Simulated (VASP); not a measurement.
Set up this calculation in VASP 6.6.1, as the native input.

```yaml
Task: relaxation of cell and atoms
Functional: LDA
Potentials_or_basis: VASP PAW LDA potentials, release 64 (Ba_sv, Ca_sv, Mo_sv, O)
Cutoff: 600 eV
k_mesh: 4 × 4 × 4
Occupations: gaussian, width 0.01 eV
Spin: no spin polarisation
Dipole_correction: no
Further_INCAR_settings: ALGO = Normal; EDIFF = 1e-07; IBRION = 2; EDIFFG = -0.01; NSW = 80; ISIF = 3
```

The structure of Ba2CaMoO6 lies in POSCAR:

```
Ba2CaMoO6
1.0
    0.0000000000      4.1900565000      4.1900565000
    4.1900565000      0.0000000000      4.1900565000
    4.1900565000      4.1900565000      0.0000000000
Ba Ca Mo O
2 1 1 6
Direct
    0.2500000000      0.2500000000      0.2500000000
    0.7500000000      0.7500000000      0.7500000000
    0.0000000000      0.0000000000      0.0000000000
    0.5000000000      0.5000000000      0.5000000000
    0.7281400000      0.2718600000      0.2718600000
    0.2718600000      0.7281400000      0.2718600000
    0.2718600000      0.7281400000      0.7281400000
    0.7281400000      0.2718600000      0.7281400000
    0.2718600000      0.2718600000      0.7281400000
    0.7281400000      0.7281400000      0.2718600000
```

The input as run:

INCAR

```
SYSTEM = Ba2CaMoO6
PREC = Accurate
ENCUT = 600
EDIFF = 1E-7
ISMEAR = 0
SIGMA = 0.01
LREAL = .False.
LASPH = .True.
NELM = 120
ALGO = Normal
ISIF = 3
LWAVE = .False.
LCHARG = .False.
IBRION = 2
NSW = 80
EDIFFG = -0.01
GGA_COMPAT = .False.
NELMIN = 4
```

KPOINTS

```
regular mesh
0
Gamma
  4 4 4
  0 0 0
```

Potentials or basis: VASP PAW LDA potentials, release 64 (Ba_sv, Ca_sv, Mo_sv, O).

Launch:

```bash
$ cat potpaw_LDA.64/Ba_sv/POTCAR potpaw_LDA.64/Ca_sv/POTCAR potpaw_LDA.64/Mo_sv/POTCAR potpaw_LDA.64/O/POTCAR > POTCAR
$ mpirun -np 1 vasp_std > vasp.out
```

It gave:

```yaml
Relaxed_volume: 14.19 Å³/atom
Relaxed_cell: a = 5.855 Å, b = 5.855 Å, c = 5.855 Å, α = 60.00°, β = 60.00°, γ = 60.00°
Space_group_after_relaxing_to_0.1_Å: Fm-3m (No. 225)
Energy_gained_by_relaxing: 7.8 meV/atom
Ionic_steps: 5
Pressure_after_relaxing: 0.0 GPa
Band_gap_on_the_k_mesh: 2.12 eV (least direct gap 2.20 eV)
```

Caveat: spin-orbit coupling is left out, which moves the levels of the heavy elements.

Wall time 5.2 min on 1 thread of Intel(R) Xeon(R) Platinum 8259CL CPU @ 2.50GHz (Skylake/Cascade Lake), with other jobs on the host, peak memory 0.32 GiB.
